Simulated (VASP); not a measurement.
# SnAs (Fm-3m) in VASP: a series of runs

The runs below take SnAs through single point, with PBEsol+D3(BJ).

Program: VASP 6.6.1. These are calculated values, not measurements. Logs are shortened: lines on timing, memory, paths and dates and some standing lists are left out, and cuts for length are marked.

### Step 1. The cell of the first run

Symmetry: Fm-3m, No. 225, cubic system. The conventional cell has a = 5.681 Å, b = 5.681 Å, c = 5.681 Å, α = 90.00°, β = 90.00°, γ = 90.00°. Sn (site symmetry m-3m) has 6 As at 2.84 Å within 3.7 Å. Within 3.7 Å of As (site symmetry m-3m) lie 6 Sn at 2.84 Å.

### Step 2. Single point, PBEsol+D3(BJ), non-collinear spin, zero start, spin-orbit coupling

INCAR

```
PREC = Accurate
ENCUT = 500
EDIFF = 1E-6
ISMEAR = 1
SIGMA = 0.01
LREAL = F
LASPH = T
NELM = 200
ALGO = Normal
ISIF = 2
LWAVE = F
LCHARG = F
MAGMOM = 0 0 0 0 0 0
LORBIT = 11
LSORBIT = T
GGA_COMPAT = F
LORBMOM = T
GGA = PS
IVDW = 12
NBANDS = 31
```

KPOINTS

```
regular mesh
0
Gamma
  5 5 5
```

POSCAR

```
SnAs
1.0
    0.0000000000      2.8405000000      2.8405000000
    2.8405000000      0.0000000000      2.8405000000
    2.8405000000      2.8405000000      0.0000000000
Sn As
1 1
Direct
    0.0000000000      0.0000000000      0.0000000000
    0.5000000000      0.5000000000      0.5000000000
```

Potentials or basis: VASP PAW PBE potentials, release 64 (Sn_d, As).

The run is started by

```
$ cat potpaw_PBE.64/Sn_d/POTCAR potpaw_PBE.64/As/POTCAR > POTCAR
$ mpirun -np 1 vasp_ncl > vasp.out
```

OUTCAR:

```text
PREC = Accurate
   ENCUT = 500
   EDIFF = 1E-6
   ISMEAR = 1
   LREAL = F
   LASPH = T
   NELM = 200
   ISIF = 2
   LORBIT = 11
   LSORBIT = T
   GGA = PS
   IVDW = 12
 IVDW          = 12

 ion  position               nearest neighbor table
   1  0.000  0.000  0.000-   2 2.84   2 2.84   2 2.84   2 2.84   2 2.84   2 2.84
   2  0.500  0.500  0.500-   1 2.84   1 2.84   1 2.84   1 2.84   1 2.84   1 2.84

  LATTYP: Found a face centered cubic cell.
 ALAT       =     5.6810000000

  Lattice vectors:

 A1 = (   0.0000000000,   2.8405000000,   2.8405000000)
 A2 = (   2.8405000000,   0.0000000000,   2.8405000000)
 A3 = (   2.8405000000,   2.8405000000,   0.0000000000)

Analysis of symmetry for initial positions (statically):
=====================================================================
 Subroutine PRICEL returns:
 Original cell was already a primitive cell.

 Routine SETGRP: Setting up the symmetry group for a
 face centered cubic supercell.

 Subroutine GETGRP returns: Found 48 space group operations
 (whereof 48 operations were pure point group operations)
 out of a pool of 48 trial point group operations.

The static configuration has the point symmetry O_h .

Analysis of symmetry for dynamics (positions and initial velocities):
=====================================================================
 Subroutine PRICEL returns:
 Original cell was already a primitive cell.

 Routine SETGRP: Setting up the symmetry group for a
 face centered cubic supercell.

 Subroutine GETGRP returns: Found 48 space group operations
 (whereof 48 operations were pure point group operations)
 out of a pool of 48 trial point group operations.

The dynamic configuration has the point symmetry O_h .

Analysis of structural, dynamic, and magnetic symmetry:
=====================================================================
 Subroutine PRICEL returns:
 Original cell was already a primitive cell.

 Routine SETGRP: Setting up the symmetry group for a
 face centered cubic supercell.

 Subroutine GETGRP returns: Found 48 space group operations
 (whereof 48 operations were pure point group operations)
 out of a pool of 48 trial point group operations.

The overall configuration has the point symmetry O_h .

 Subroutine INISYM returns: Found 48 space group operations
 (whereof 48 operations are pure point group operations),
 and found     1 'primitive' translations

----------------------------------------------------------------------------------------

                                     Primitive cell

  volume of cell :      45.8368

  direct lattice vectors                    reciprocal lattice vectors
     0.000000000  2.840500000  2.840500000    -0.176025348  0.176025348  0.176025348
     2.840500000  0.000000000  2.840500000     0.176025348 -0.176025348  0.176025348
     2.840500000  2.840500000  0.000000000     0.176025348  0.176025348 -0.176025348

  length of vectors
     4.017073624  4.017073624  4.017073624     0.304884846  0.304884846  0.304884846

  position of ions in fractional coordinates (direct lattice)
     0.000000000  0.000000000  0.000000000
     0.500000000  0.500000000  0.500000000

  ion indices of the primitive-cell ions
   primitive index   ion index
                 1           1
                 2           2

----------------------------------------------------------------------------------------

 KPOINTS: regular mesh

Automatic generation of k-mesh.
 Grid dimensions read from file:
 generate k-points for:    5    5    5

 Generating k-lattice:

  Cartesian coordinates                     Fractional coordinates (reciprocal lattice)
    -0.035205070  0.035205070  0.035205070     0.200000000  0.000000000  0.000000000
     0.035205070 -0.035205070  0.035205070     0.000000000  0.200000000  0.000000000
     0.035205070  0.035205070 -0.035205070     0.000000000  0.000000000  0.200000000

[... 82 lines left out ...]

 number of electron      18.9999997 magnetization      -0.0000000      0.0000000     -0.0000000

 Free energy of the ion-electron system (eV)
  ---------------------------------------------------
  ext. energy  EPLUGINS =         0.00000000
  ---------------------------------------------------
  free energy    TOTEN  =        -9.55478187 eV

  energy without entropy =       -9.55447980  energy(sigma->0) =       -9.55468118

 E-fermi :   6.7405     XC(G=0): -10.5682

 val. band max:        6.7354688630   @ k =  -0.4000   0.2000   0.0000
 cond. band min:       7.4255267745   @ k =   0.2000   0.2000   0.0000
 fundamental gap:      0.6900579115
 Fermi energy:         6.7405215421

 k-point     1 :       0.0000    0.0000    0.0000
  band No.  band energies     occupation
      1     -14.8886      1.00000
      2     -14.8886      1.00000
      3     -14.8886      1.00000
      4     -14.8886      1.00000
      5     -13.8601      1.00000
      6     -13.8601      1.00000
[... 329 lines left out ...]
     30      16.2092      0.00000
     31      19.3677      0.00000

------------------------ aborting loop because EDIFF is reached ----------------------------------------

 Edisp (eV)   -0.80401

 E8    (eV) :    -0.5437

  FORCE on cell =-STRESS in cart. coord.  units (eV):
  Direction    XX          YY          ZZ          XY          YZ          ZX
  --------------------------------------------------------------------------------------
  -------------------------------------------------------------------------------------
  Total      -0.53768    -0.53768    -0.53768    -0.00000     0.00000    -0.00000
  in kB     -18.79418   -18.79418   -18.79418    -0.00000     0.00000    -0.00000
  external pressure =      -18.79 kB  Pullay stress =        0.00 kB

 VOLUME and BASIS-vectors are now :
 -----------------------------------------------------------------------------
  energy-cutoff  :      500.00
  volume of cell :       45.84
      direct lattice vectors                 reciprocal lattice vectors
     0.000000000  2.840500000  2.840500000    -0.176025348  0.176025348  0.176025348
     2.840500000  0.000000000  2.840500000     0.176025348 -0.176025348  0.176025348
     2.840500000  2.840500000  0.000000000     0.176025348  0.176025348 -0.176025348

 POSITION                                       TOTAL-FORCE (eV/Angst)
 -----------------------------------------------------------------------------------
      0.00000      0.00000      0.00000         0.000000     -0.000000      0.000000
      2.84050      2.84050      2.84050        -0.000000      0.000000     -0.000000
 -----------------------------------------------------------------------------------
    total drift:                               -0.000000      0.000000      0.000000

  FREE ENERGIE OF THE ION-ELECTRON SYSTEM (eV)
  ---------------------------------------------------
  free  energy   TOTEN  =       -10.3587917099 eV

  energy  without entropy=      -10.3584896370  energy(sigma->0) =      -10.35869102

 orbital moment (x)

 # of ion     p       d       tot
 ----------------------------------------
  1         0.000  -0.000  -0.000
  2         0.000   0.000   0.000
 ----------------------------------------
            0.000  -0.000  -0.000

 orbital moment (y)

 # of ion     p       d       tot
 ----------------------------------------
  1         0.000   0.000   0.000
  2         0.000  -0.000  -0.000
 ----------------------------------------
            0.000   0.000   0.000

 orbital moment (z)

 # of ion     p       d       tot
 ----------------------------------------
  1         0.000   0.000   0.000
  2         0.000   0.000   0.000
 ----------------------------------------
            0.000   0.000   0.000

 Spin-Orbit-Coupling matrix elements

 Ion:    1  E_soc:     -0.0957331
 l=   1
     0.0000000    -0.0097937    -0.0097937
    -0.0097937     0.0000000    -0.0097937
    -0.0097937    -0.0097937     0.0000000
 l=   2
     0.0000000    -0.0012516     0.0000000    -0.0012516    -0.0049102
    -0.0012516     0.0000000    -0.0036827    -0.0012516    -0.0012276
     0.0000000    -0.0036827     0.0000000    -0.0036827     0.0000000
    -0.0012516    -0.0012516    -0.0036827     0.0000000    -0.0012276
    -0.0049102    -0.0012276     0.0000000    -0.0012276     0.0000000
 l=   3
     0.0000000     0.0000000     0.0000000     0.0000000     0.0000000     0.0000000     0.0000000
     0.0000000     0.0000000     0.0000000     0.0000000     0.0000000     0.0000000     0.0000000
     0.0000000     0.0000000     0.0000000     0.0000000     0.0000000     0.0000000     0.0000000
     0.0000000     0.0000000     0.0000000     0.0000000     0.0000000     0.0000000     0.0000000
     0.0000000     0.0000000     0.0000000     0.0000000     0.0000000     0.0000000     0.0000000
     0.0000000     0.0000000     0.0000000     0.0000000     0.0000000     0.0000000     0.0000000
     0.0000000     0.0000000     0.0000000     0.0000000     0.0000000     0.0000000     0.0000000

 Ion:    2  E_soc:     -0.0267242
 l=   1
     0.0000000    -0.0044573    -0.0044573
    -0.0044573     0.0000000    -0.0044573
    -0.0044573    -0.0044573     0.0000000
 l=   2
     0.0000000    -0.0000019     0.0000000    -0.0000019     0.0000051
    -0.0000019     0.0000000     0.0000038    -0.0000019     0.0000013
     0.0000000     0.0000038     0.0000000     0.0000038     0.0000000
    -0.0000019    -0.0000019     0.0000038     0.0000000     0.0000013
     0.0000051     0.0000013     0.0000000     0.0000013     0.0000000
 l=   3
     0.0000000     0.0000000     0.0000000     0.0000000     0.0000000     0.0000000     0.0000000
     0.0000000     0.0000000     0.0000000     0.0000000     0.0000000     0.0000000     0.0000000
     0.0000000     0.0000000     0.0000000     0.0000000     0.0000000     0.0000000     0.0000000
     0.0000000     0.0000000     0.0000000     0.0000000     0.0000000     0.0000000     0.0000000
     0.0000000     0.0000000     0.0000000     0.0000000     0.0000000     0.0000000     0.0000000
     0.0000000     0.0000000     0.0000000     0.0000000     0.0000000     0.0000000     0.0000000
     0.0000000     0.0000000     0.0000000     0.0000000     0.0000000     0.0000000     0.0000000

 total charge

# of ion       s       p       d       tot
------------------------------------------
    1        1.223   0.962  10.023  12.208
    2        1.261   1.453   0.037   2.751
--------------------------------------------------
tot          2.484   2.415  10.060  14.959

 magnetization (x)

# of ion       s       p       d       tot
------------------------------------------
    1        0.000   0.000   0.000   0.000
    2       -0.000   0.000   0.000   0.000
--------------------------------------------------
tot          0.000   0.000   0.000   0.000

 magnetization (y)

# of ion       s       p       d       tot
------------------------------------------
    1       -0.000   0.000   0.000  -0.000
    2        0.000   0.000   0.000   0.000
--------------------------------------------------
tot         -0.000   0.000   0.000  -0.000

 magnetization (z)

# of ion       s       p       d       tot
------------------------------------------
    1        0.000   0.000  -0.000   0.000
    2        0.000   0.000   0.000   0.000
--------------------------------------------------
tot          0.000   0.000  -0.000   0.000
```

Run time: 45 s. Hardware: 1 thread of Intel Xeon (Emerald Rapids), shared host; peak memory 0.29 GiB.

What came out:

* Free energy: -10.3588 eV
* Pressure: -1.9 GPa
* Net moment: 0.00 μB per cell
* Valence electrons inside the program's atomic spheres: Sn 12.21; As 2.75
* Dispersion energy per atom: -0.402 eV

Moments on the atoms (μB; x, y, z):
```
Sn  0.00 0.00 0.00
As  0.00 0.00 0.00
```

Caveat: the k points lie up to 0.38 Å⁻¹ apart; the PAW data sets were made with another functional, which shifts forces and pressure a little.

### Step 3. Single point, PBEsol+D3(BJ)

INCAR

```
SYSTEM = SnAs
PREC = Accurate
ENCUT = 500
EDIFF = 1E-6
ISMEAR = 1
SIGMA = 0.01
LREAL = .FALSE.
LASPH = .TRUE.
NELM = 120
ALGO = Normal
ISIF = 2
LWAVE = .FALSE.
LCHARG = .FALSE.
GGA = PS
IVDW = 12
NBANDS = 16
GGA_COMPAT = .FALSE.
```

KPOINTS

```
regular mesh
0
G
  5 5 5
  0 0 0
```

POSCAR is that of step 2.

Potentials or basis: VASP PAW PBE potentials, release 64 (Sn_d, As).

The run is started by

```
$ cat potpaw_PBE.64/Sn_d/POTCAR potpaw_PBE.64/As/POTCAR > POTCAR
$ mpirun -np 1 vasp_std > vasp.out
```

It took 10 s on 1 thread of Intel Xeon 8481C, shared host; peak memory 0.17 GiB.

It converged, with:

| Item | Value |
| --- | --- |
| Free energy | -10.2982 eV |
| Pressure | -1.8 GPa |
| Band gap on the k mesh | zero (an odd number of electrons rules out a gap without spin polarisation) |
| Dispersion energy per atom | -0.402 eV |

Levels at points of the mesh, in eV from the Fermi level:
```
           k point  band 6  band 7  band 8  band 9  band 10  band 11  band 12  band 13
(0.00, 0.00, 0.00)  -12.93   -2.08   -0.69   -0.69    -0.69     6.01     6.01     6.01
```

Caveat: the k points lie up to 0.38 Å⁻¹ apart, too coarse for converged energies and pressures of a metal; the PAW data sets were made with another functional, which shifts forces and pressure a little; spin-orbit coupling is left out, which moves the levels of the heavy elements; an odd number of electrons without spin polarisation forces a metal; a magnetic or distorted state may lie lower.

The gap in the log of VASP goes by the Fermi energy; the results here count the filled bands.